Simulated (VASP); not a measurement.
The system is BeSn.

```
Be Sn
1.0
     2.69148    0.00000    0.00000
     0.00000    2.69148    0.00000
     0.00000    0.00000    2.69148
Be Sn
1 1
Direct
  0.00000 0.00000 0.00000
  0.50000 0.50000 0.50000
```

The cell isn't the ideal one: Co -> Sn on all its sites, in the parent's cell.

| Property | Result |
| --- | --- |
| Program | VASP 6.6.1 |
| Task | relaxation of cell and atoms |
| Functional | PBE |
| Potentials or basis | VASP PAW PBE potentials, release 64 (Be, Sn_d) |
| Cutoff | 600 eV |
| k mesh | 8 × 8 × 8 |
| Occupations | gaussian, width 0.1 eV |
| Spin | no spin polarisation |

At the start: pressure 151.1 GPa; volume 9.75 Å³/atom.

Problem. How do energy, volume and symmetry change on relaxing?

Solution. Over 5 steps the energy falls by 2294.9 meV/atom and the volume is 18.22 Å³/atom (+86.9 %); space group Pm-3m (No. 221, to 0.05 Å).

Step by step:
| step | energy change (eV) | largest force (eV/Å) | pressure (GPa) | volume (Å³) |
| --- | --- | --- | --- | --- |
| 1 | 0.0000 | 0.0000 | 151.09 | 19.50 |
| 2 | -3.4426 | 0.0000 | -10.49 | 58.64 |
| 3 | -4.5887 | 0.0000 | 0.81 | 35.99 |
| 4 | -4.5889 | 0.0000 | -0.72 | 36.86 |
| 5 | -4.5898 | 0.0000 | -0.01 | 36.44 |

Final structure:
```yaml
crystal:
  lattice:
    - [3.31526, 0.00000, 0.00000]
    - [0.00000, 3.31526, 0.00000]
    - [0.00000, 0.00000, 3.31526]
  atoms:
    - { symbol: Be, position: [0.00000, 0.00000, 0.00000] }
    - { symbol: Sn, position: [0.50000, 0.50000, 0.50000] }
```

Caveat: the volume moved by over 15 % at a fixed basis, so the end points are rough.

Cost: the PBE cell relaxation behind this (2 atoms in its input) took 33 s on one MPI rank of Intel Xeon Platinum 8488C (Sapphire Rapids). Command: `mpirun -np 1 vasp_std > vasp.out`. The host was shared with other jobs.
